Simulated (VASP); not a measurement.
# Zn3Pt (I4/mmm) in VASP: single point with r2SCAN

Aim: the single point of Zn3Pt with r2SCAN.

All numbers are computed with VASP 6.6.1; they aren't measurements. Logs are shortened: lines on timing, memory, paths and dates and some standing lists are left out, and cuts for length are marked.

## 1. The crystal as given

The structure is tetragonal, space group I4/mmm (No. 139). Conventional cell: a = 3.743 Å, b = 3.743 Å, c = 7.975 Å, α = 90.00°, β = 90.00°, γ = 90.00°. Zn (site symmetry -4m2) is surrounded by 8 Zn at 2.65 to 2.73 Å and 4 Pt at 2.73 Å. Around Zn (site symmetry 4/mmm) lie 4 Pt at 2.65 Å and 8 Zn at 2.73 Å. Pt (site symmetry 4/mmm) is surrounded by 12 Zn at 2.65 to 2.73 Å.

The cell comes from a database or a generator and needn't be the stable form of this composition.

## 2. Single point, r2SCAN

The input, POSCAR:

```
Zn3Pt
1.0
   -1.8713787400      1.8713787400      3.9875757600
    1.8713787400     -1.8713787400      3.9875757600
    1.8713787400      1.8713787400     -3.9875757600
Zn Pt
3 1
Direct
    0.7500000000      0.2500000000      0.5000000000
    0.2500000000      0.7500000000      0.5000000000
    0.5000000000      0.5000000000      0.0000000000
    0.0000000000      0.0000000000      0.0000000000
```

The input, INCAR.step1:

```
SYSTEM = Zn3Pt
ALGO     = Normal         ! electronic algorithm
EDIFF    = 1E-4           ! SCF threshold, eV
ENCUT    = 520            ! plane-wave cutoff, eV
GGA      = PE             ! functional
ISMEAR   = 0              ! smearing method
LASPH    = .TRUE.         ! aspherical terms in the spheres
LCHARG   = .FALSE.        ! write CHGCAR
LREAL    = .FALSE.        ! projectors in reciprocal space
LWAVE    = .TRUE.         ! write WAVECAR
NBANDS   = 31             ! bands
NELM     = 100            ! most SCF steps
PREC     = Accurate       ! precision mode
SIGMA    = 0.1            ! smearing width, eV
```

The input, INCAR.step2:

```
SYSTEM = Zn3Pt
ALGO     = Normal         ! electronic algorithm
EDIFF    = 1E-6           ! SCF threshold, eV
ENCUT    = 520            ! plane-wave cutoff, eV
ISIF     = 2              ! what is computed and relaxed
ISMEAR   = 0              ! smearing method
ISTART   = 1            
LASPH    = .TRUE.         ! aspherical terms in the spheres
LCHARG   = .TRUE.         ! write CHGCAR
LELF     = .TRUE.         ! ELF
LMIXTAU  = .TRUE.       
LREAL    = .FALSE.        ! projectors in reciprocal space
LVHAR    = .TRUE.       
LWAVE    = .FALSE.        ! write WAVECAR
METAGGA  = R2SCAN         ! meta-GGA
NBANDS   = 31             ! bands
NELM     = 100            ! most SCF steps
PREC     = Accurate       ! precision mode
SIGMA    = 0.1            ! smearing width, eV
```

The input, KPOINTS:

```
k-points
0
G
  6 6 6
  0 0 0
```

Potentials or basis: VASP PAW PBE potentials, release 64 (Zn, Pt).

On the command line:

```sh
cat potpaw_PBE.64/Zn/POTCAR potpaw_PBE.64/Pt/POTCAR > POTCAR
cp INCAR.step1 INCAR
mpirun -np 1 vasp_std > vasp.out
cp INCAR.step2 INCAR
mpirun -np 1 vasp_std > vasp.out
```

OUTCAR:

```text
SYSTEM = Zn3Pt
   EDIFF = 1E-6
   ENCUT = 520
   ISIF = 2
   ISMEAR = 0
   ISTART = 1
   LASPH = .TRUE.
   LREAL = .FALSE.
   METAGGA = R2SCAN
   NELM = 100
   PREC = Accurate

 ion  position               nearest neighbor table
   1  0.750  0.250  0.500-   2 2.65   2 2.65   2 2.65   2 2.65   4 2.73   3 2.73   4 2.73   4 2.73
                             3 2.73   3 2.73   4 2.73   3 2.73
   2  0.250  0.750  0.500-   1 2.65   1 2.65   1 2.65   1 2.65   4 2.73   3 2.73   4 2.73   3 2.73
                             4 2.73   4 2.73   3 2.73   3 2.73
   3  0.500  0.500  0.000-   4 2.65   4 2.65   4 2.65   4 2.65   2 2.73   1 2.73   2 2.73   1 2.73
                             2 2.73   2 2.73   1 2.73   1 2.73
   4  0.000  0.000  0.000-   3 2.65   3 2.65   3 2.65   3 2.65   2 2.73   1 2.73   2 2.73   2 2.73
                             1 2.73   1 2.73   2 2.73   1 2.73

  LATTYP: Found a body centered tetragonal cell.
 ALAT       =     3.7427574800
 C/A-ratio  =     2.1308224117

  Lattice vectors:

 A1 = (  -1.8713787400,   1.8713787400,   3.9875757600)
 A2 = (   1.8713787400,  -1.8713787400,   3.9875757600)
 A3 = (   1.8713787400,   1.8713787400,  -3.9875757600)

Analysis of symmetry for initial positions (statically):
=====================================================================
 Subroutine PRICEL returns:
 Original cell was already a primitive cell.

 Routine SETGRP: Setting up the symmetry group for a
 body centered tetragonal supercell.

 Subroutine GETGRP returns: Found 16 space group operations
 (whereof 16 operations were pure point group operations)
 out of a pool of 16 trial point group operations.

The static configuration has the point symmetry D_4h.

Analysis of symmetry for dynamics (positions and initial velocities):
=====================================================================
 Subroutine PRICEL returns:
 Original cell was already a primitive cell.

 Routine SETGRP: Setting up the symmetry group for a
 body centered tetragonal supercell.

 Subroutine GETGRP returns: Found 16 space group operations
 (whereof 16 operations were pure point group operations)
 out of a pool of 16 trial point group operations.

The dynamic configuration has the point symmetry D_4h.

 Subroutine INISYM returns: Found 16 space group operations
 (whereof 16 operations are pure point group operations),
 and found     1 'primitive' translations

----------------------------------------------------------------------------------------

                                     Primitive cell

  volume of cell :      55.8589

  direct lattice vectors                    reciprocal lattice vectors
    -1.871378740  1.871378740  3.987575760     0.000000000  0.267182687  0.125389467
     1.871378740 -1.871378740  3.987575760     0.267182687  0.000000000  0.125389467
     1.871378740  1.871378740 -3.987575760     0.267182687  0.267182687  0.000000000

  length of vectors
     4.785904013  4.785904013  4.785904013     0.295142519  0.295142519  0.377853379

  position of ions in fractional coordinates (direct lattice)
     0.750000000  0.250000000  0.500000000
     0.250000000  0.750000000  0.500000000
     0.500000000  0.500000000  0.000000000
     0.000000000  0.000000000  0.000000000

  ion indices of the primitive-cell ions
   primitive index   ion index
                 1           1
                 2           2
                 3           3
                 4           4

----------------------------------------------------------------------------------------

 KPOINTS: k-points

Automatic generation of k-mesh.
 Grid dimensions read from file:
 generate k-points for:    6    6    6

 Generating k-lattice:

  Cartesian coordinates                     Fractional coordinates (reciprocal lattice)
     0.000000000  0.044530448  0.020898245     0.166666667  0.000000000 -0.000000000
     0.044530448  0.000000000  0.020898245     0.000000000  0.166666667 -0.000000000
     0.044530448  0.044530448  0.000000000     0.000000000  0.000000000  0.166666667

  Length of vectors
     0.049190420  0.049190420  0.062975563

  Shift w.r.t. Gamma in fractional coordinates (k-lattice)
     0.000000000  0.000000000  0.000000000

 Subroutine IBZKPT returns following result:
 ===========================================

 Found     30 irreducible k-points:

 Following reciprocal coordinates:
            Coordinates               Weight
  0.000000  0.000000  0.000000      1.000000
  0.166667  0.000000  0.000000      8.000000
  0.333333 -0.000000  0.000000      8.000000
  0.500000  0.000000 -0.000000      4.000000
  0.166667  0.166667  0.000000      8.000000
  0.333333  0.166667  0.000000     16.000000
[... 16 lines left out ...]
 -0.333333 -0.333333  0.166667      8.000000
 -0.166667 -0.333333  0.166667      8.000000
 [... further k-points ...]
   k-points           NKPTS =     30   k-points in BZ     NKDIM =     30   number of bands    NBANDS=     31
   number of dos      NEDOS =    301   number of ions     NIONS =      4
   total plane-waves  NPLWV =  46656
   dimension x,y,z NGX =    36 NGY =   36 NGZ =   36
   dimension x,y,z NGXF=    72 NGYF=   72 NGZF=   72
   ions per type =               3   1
   NGX,Y,Z   is equivalent  to a cutoff of  12.51, 12.51, 12.51 a.u.
   NGXF,Y,Z  is equivalent  to a cutoff of  25.01, 25.01, 25.01 a.u.
 SYSTEM =  Zn3Pt
   PREC   = accura    normal or accurate (medium, high low for compatibility)
   ISTART =      1    job   : 0-new  1-cont  2-samecut
   ICHARG =      0    charge: 1-file 2-atom 10-const
   ISPIN  =      1    spin polarized calculation?
   LNONCOLLINEAR =      F non collinear calculations
   LSORBIT =      F    spin-orbit coupling
   LASPH  =      T    aspherical Exc in radial PAW
   ENCUT  =  520.0 eV  38.22 Ry    6.18 a.u.   8.90  8.90  8.90*2*pi/ulx,y,z
   NELM   =    100;   NELMIN=  2; NELMDL=  0     # of ELM steps
   EDIFF  = 0.1E-05   stopping-criterion for ELM
   LREAL  =      F    real-space projection
   EDIFFG = 0.1E-04   stopping-criterion for IOM
   NSW    =      0    number of steps for IOM
   IBRION =     -1    ionic relax: 0-MD 1-quasi-New 2-CG
   NFREE  =      0    steps in history (QN), initial steepest desc. (CG)
   ISIF   =      2    stress and relaxation
   ISYM   =      2    0-nonsym 1-usesym 2-fastsym
   POTIM  = 0.5000    time-step for ionic-motion
   TEBEG  =    0.0;   TEEND  =   0.0 temperature during run
   PSTRESS=    0.0 pullay stress
   NELECT =      46.0000    total number of electrons
   NUPDOWN=      -1.0000    fix difference up-down
   EMIN   =  10.00;   EMAX   =-10.00  energy-range for DOS
   EFERMI =   0.00;   METHOD = LEGACY
   ISMEAR =     0;   SIGMA  =   0.10  broadening in eV -4-tet -1-fermi 0-gaus
   EFERMI_NEDOS =   21; number of points for ismear=-14 and -15
   IALGO  =     38    algorithm
   IMIX   =      4    mixing-type and parameters
     AMIX     =   0.40;   BMIX     =  1.00
     AMIX_MAG =   1.60;   BMIX_MAG =  1.00
  volume/ion in A,a.u.               =      13.96        94.24
  Fermi-wavevector in a.u.,A,eV,Ry     =   1.534487  2.899761 32.036981  2.354652
  Thomas-Fermi vector in A             =   2.641408
   LORBIT       =      0    0 simple, 1 ext, 2 COOP (PROOUT), +10 PAW based schemes
   METAGGA = R2SCAN    functional components
   LHFCALC =     F    Hartree Fock is set to
   AEXX    =    0.0000 exact exchange contribution
   IVDW    =     0    specifies the selected vdW correction
   LEPSILON=     F    determine dielectric tensor
   LRPA    =     F    only Hartree local field effects (RPA)
 non-spin polarized calculation
 Gauss-broadening in eV      SIGMA  =   0.10
  energy-cutoff  :      520.00
  volume of cell :       55.86
 maximum number of plane-waves:      1524
   NGX = 17   NGY = 17   NGZ = 17

 number of electron      46.0000031 magnetization

 Free energy of the ion-electron system (eV)
  ---------------------------------------------------
  ext. energy  EPLUGINS =         0.00000000
  ---------------------------------------------------
  free energy    TOTEN  =       -79.95461018 eV

  energy without entropy =      -79.94600452  energy(sigma->0) =      -79.95030735

 E-fermi :   5.4937     XC(G=0): -13.6762

 val. band max:        5.4285304098   @ k =  -0.3333  -0.3333   0.1667
 cond. band min:       5.4938349807   @ k =   0.5000   0.5000   0.5000
 fundamental gap:      0.0653045708
 Fermi energy:         5.4936541749

 k-point     1 :       0.0000    0.0000    0.0000
  band No.  band energies     occupation
      1      -5.6939      2.00000
      2      -3.1246      2.00000
      3      -3.0090      2.00000
      4      -2.8264      2.00000
      5      -2.5002      2.00000
      6      -2.4199      2.00000
[... 23 lines left out ...]
     30      12.3312      0.00000
     31      14.5031      0.00000

 k-point     2 :       0.1667    0.0000    0.0000
  band No.  band energies     occupation
      1      -5.2727      2.00000
      2      -3.0009      2.00000
      3      -2.9193      2.00000
      4      -2.7757      2.00000
      5      -2.5581      2.00000
      6      -2.5103      2.00000
[... 23 lines left out ...]
     30      14.3740      0.00000
     31      15.4843      0.00000

 k-point     3 :       0.3333   -0.0000    0.0000
  band No.  band energies     occupation
      1      -4.1056      2.00000
      2      -2.7583      2.00000
      3      -2.6776      2.00000
      4      -2.6501      2.00000
      5      -2.5649      2.00000
      6      -2.5623      2.00000
[... 23 lines left out ...]
     30      14.0627      0.00000
     31      15.2148      0.00000

 k-point     4 :       0.5000    0.0000   -0.0000
  band No.  band energies     occupation
      1      -2.8627      2.00000
      2      -2.8468      2.00000
      3      -2.6024      2.00000
      4      -2.5743      2.00000
      5      -2.4212      2.00000
      6      -2.3816      2.00000
[... 635 lines left out ...]
     30      16.3431      0.00000
     31      16.3709      0.00000

 k-point    23 :      -0.3333   -0.3333    0.1667
  band No.  band energies     occupation
      1      -3.9553      2.00000
      2      -2.9630      2.00000
      3      -2.8735      2.00000
      4      -2.8250      2.00000
      5      -2.7802      2.00000
      6      -2.6813      2.00000
[... 23 lines left out ...]
     30      15.7329      0.00000
     31      15.9384      0.00000

 k-point    24 :      -0.1667   -0.3333    0.1667
  band No.  band energies     occupation
      1      -4.6913      2.00000
      2      -2.9619      2.00000
      3      -2.8877      2.00000
      4      -2.8515      2.00000
      5      -2.7817      2.00000
      6      -2.7512      2.00000
[... 23 lines left out ...]
     30      15.0504      0.00000
     31      16.2543      0.00000

 [... further k-points ...]

------------------------ aborting loop because EDIFF is reached ----------------------------------------

  FORCE on cell =-STRESS in cart. coord.  units (eV):
  Direction    XX          YY          ZZ          XY          YZ          ZX
  --------------------------------------------------------------------------------------
  -------------------------------------------------------------------------------------
  Total        0.4092120      0.4092120     -0.4809050      0.0000000      0.0000000      0.0000000
  in kB       11.7372577     11.7372577    -13.7935987      0.0000000      0.0000000      0.0000000
  external PRESSURE =       3.2269722 kB  Pullay stress =       0.0000000 kB

 VOLUME and BASIS-vectors are now :
 -----------------------------------------------------------------------------
  energy-cutoff  :      520.00
  volume of cell :       55.86
      direct lattice vectors                 reciprocal lattice vectors
    -1.871378740  1.871378740  3.987575760     0.000000000  0.267182687  0.125389467
     1.871378740 -1.871378740  3.987575760     0.267182687  0.000000000  0.125389467
     1.871378740  1.871378740 -3.987575760     0.267182687  0.267182687  0.000000000

 POSITION                                       TOTAL-FORCE (eV/Angst)
 -----------------------------------------------------------------------------------
      0.00000      1.87138      1.99379         0.000000     -0.000000     -0.000000
      1.87138      0.00000      1.99379        -0.000000      0.000000      0.000000
      0.00000      0.00000      3.98758         0.000000      0.000000      0.000000
      0.00000      0.00000      0.00000         0.000000      0.000000      0.000000
 -----------------------------------------------------------------------------------
    total drift:                               -0.000000      0.000000      0.000000

  FREE ENERGIE OF THE ION-ELECTRON SYSTEM (eV)
  ---------------------------------------------------
  free  energy   TOTEN  =       -79.9546101817 eV

  energy  without entropy=      -79.9460045225  energy(sigma->0) =      -79.95030735
```

Wall time 2.4 min (1 thread of Intel Xeon 6975P-C (Granite Rapids), shared host); peak memory 0.23 GiB.

What came out:

```yaml
Free_energy: -79.9546 eV
Pressure: 0.3 GPa
Band_gap_on_the_k_mesh: none (metal or under the smearing width)
```

Stress tensor (GPa, compression positive):
```
 1.17  0.00  0.00
 0.00  1.17  0.00
 0.00  0.00 -1.38
```

Levels at points of the mesh, in eV from the Fermi level:
```tsv
k point	band 19	band 20	band 21	band 22	band 23	band 24	band 25	band 26	band 27	band 28
(0.00, 0.00, 0.00)	-3.60	-3.60	-2.39	-1.16	3.97	3.97	3.97	4.51	4.77	4.77
(0.50, 0.00, 0.00)	-3.92	-3.23	-3.00	-2.34	-1.10	1.46	4.98	5.94	6.35	7.60
(0.50, 0.50, 0.00)	-3.64	-3.48	-2.87	-2.41	-2.23	-1.20	1.98	2.18	6.43	6.53
(0.50, 0.50, 0.50)	-2.99	-2.74	-2.74	-2.43	0.00	0.00	4.91	5.80	8.94	9.49
```

Caveat: the k mesh is coarse (spacing up to 0.40 Å⁻¹), so the values aren't converged; the PAW data sets were made with another functional, which shifts forces and pressure a little.
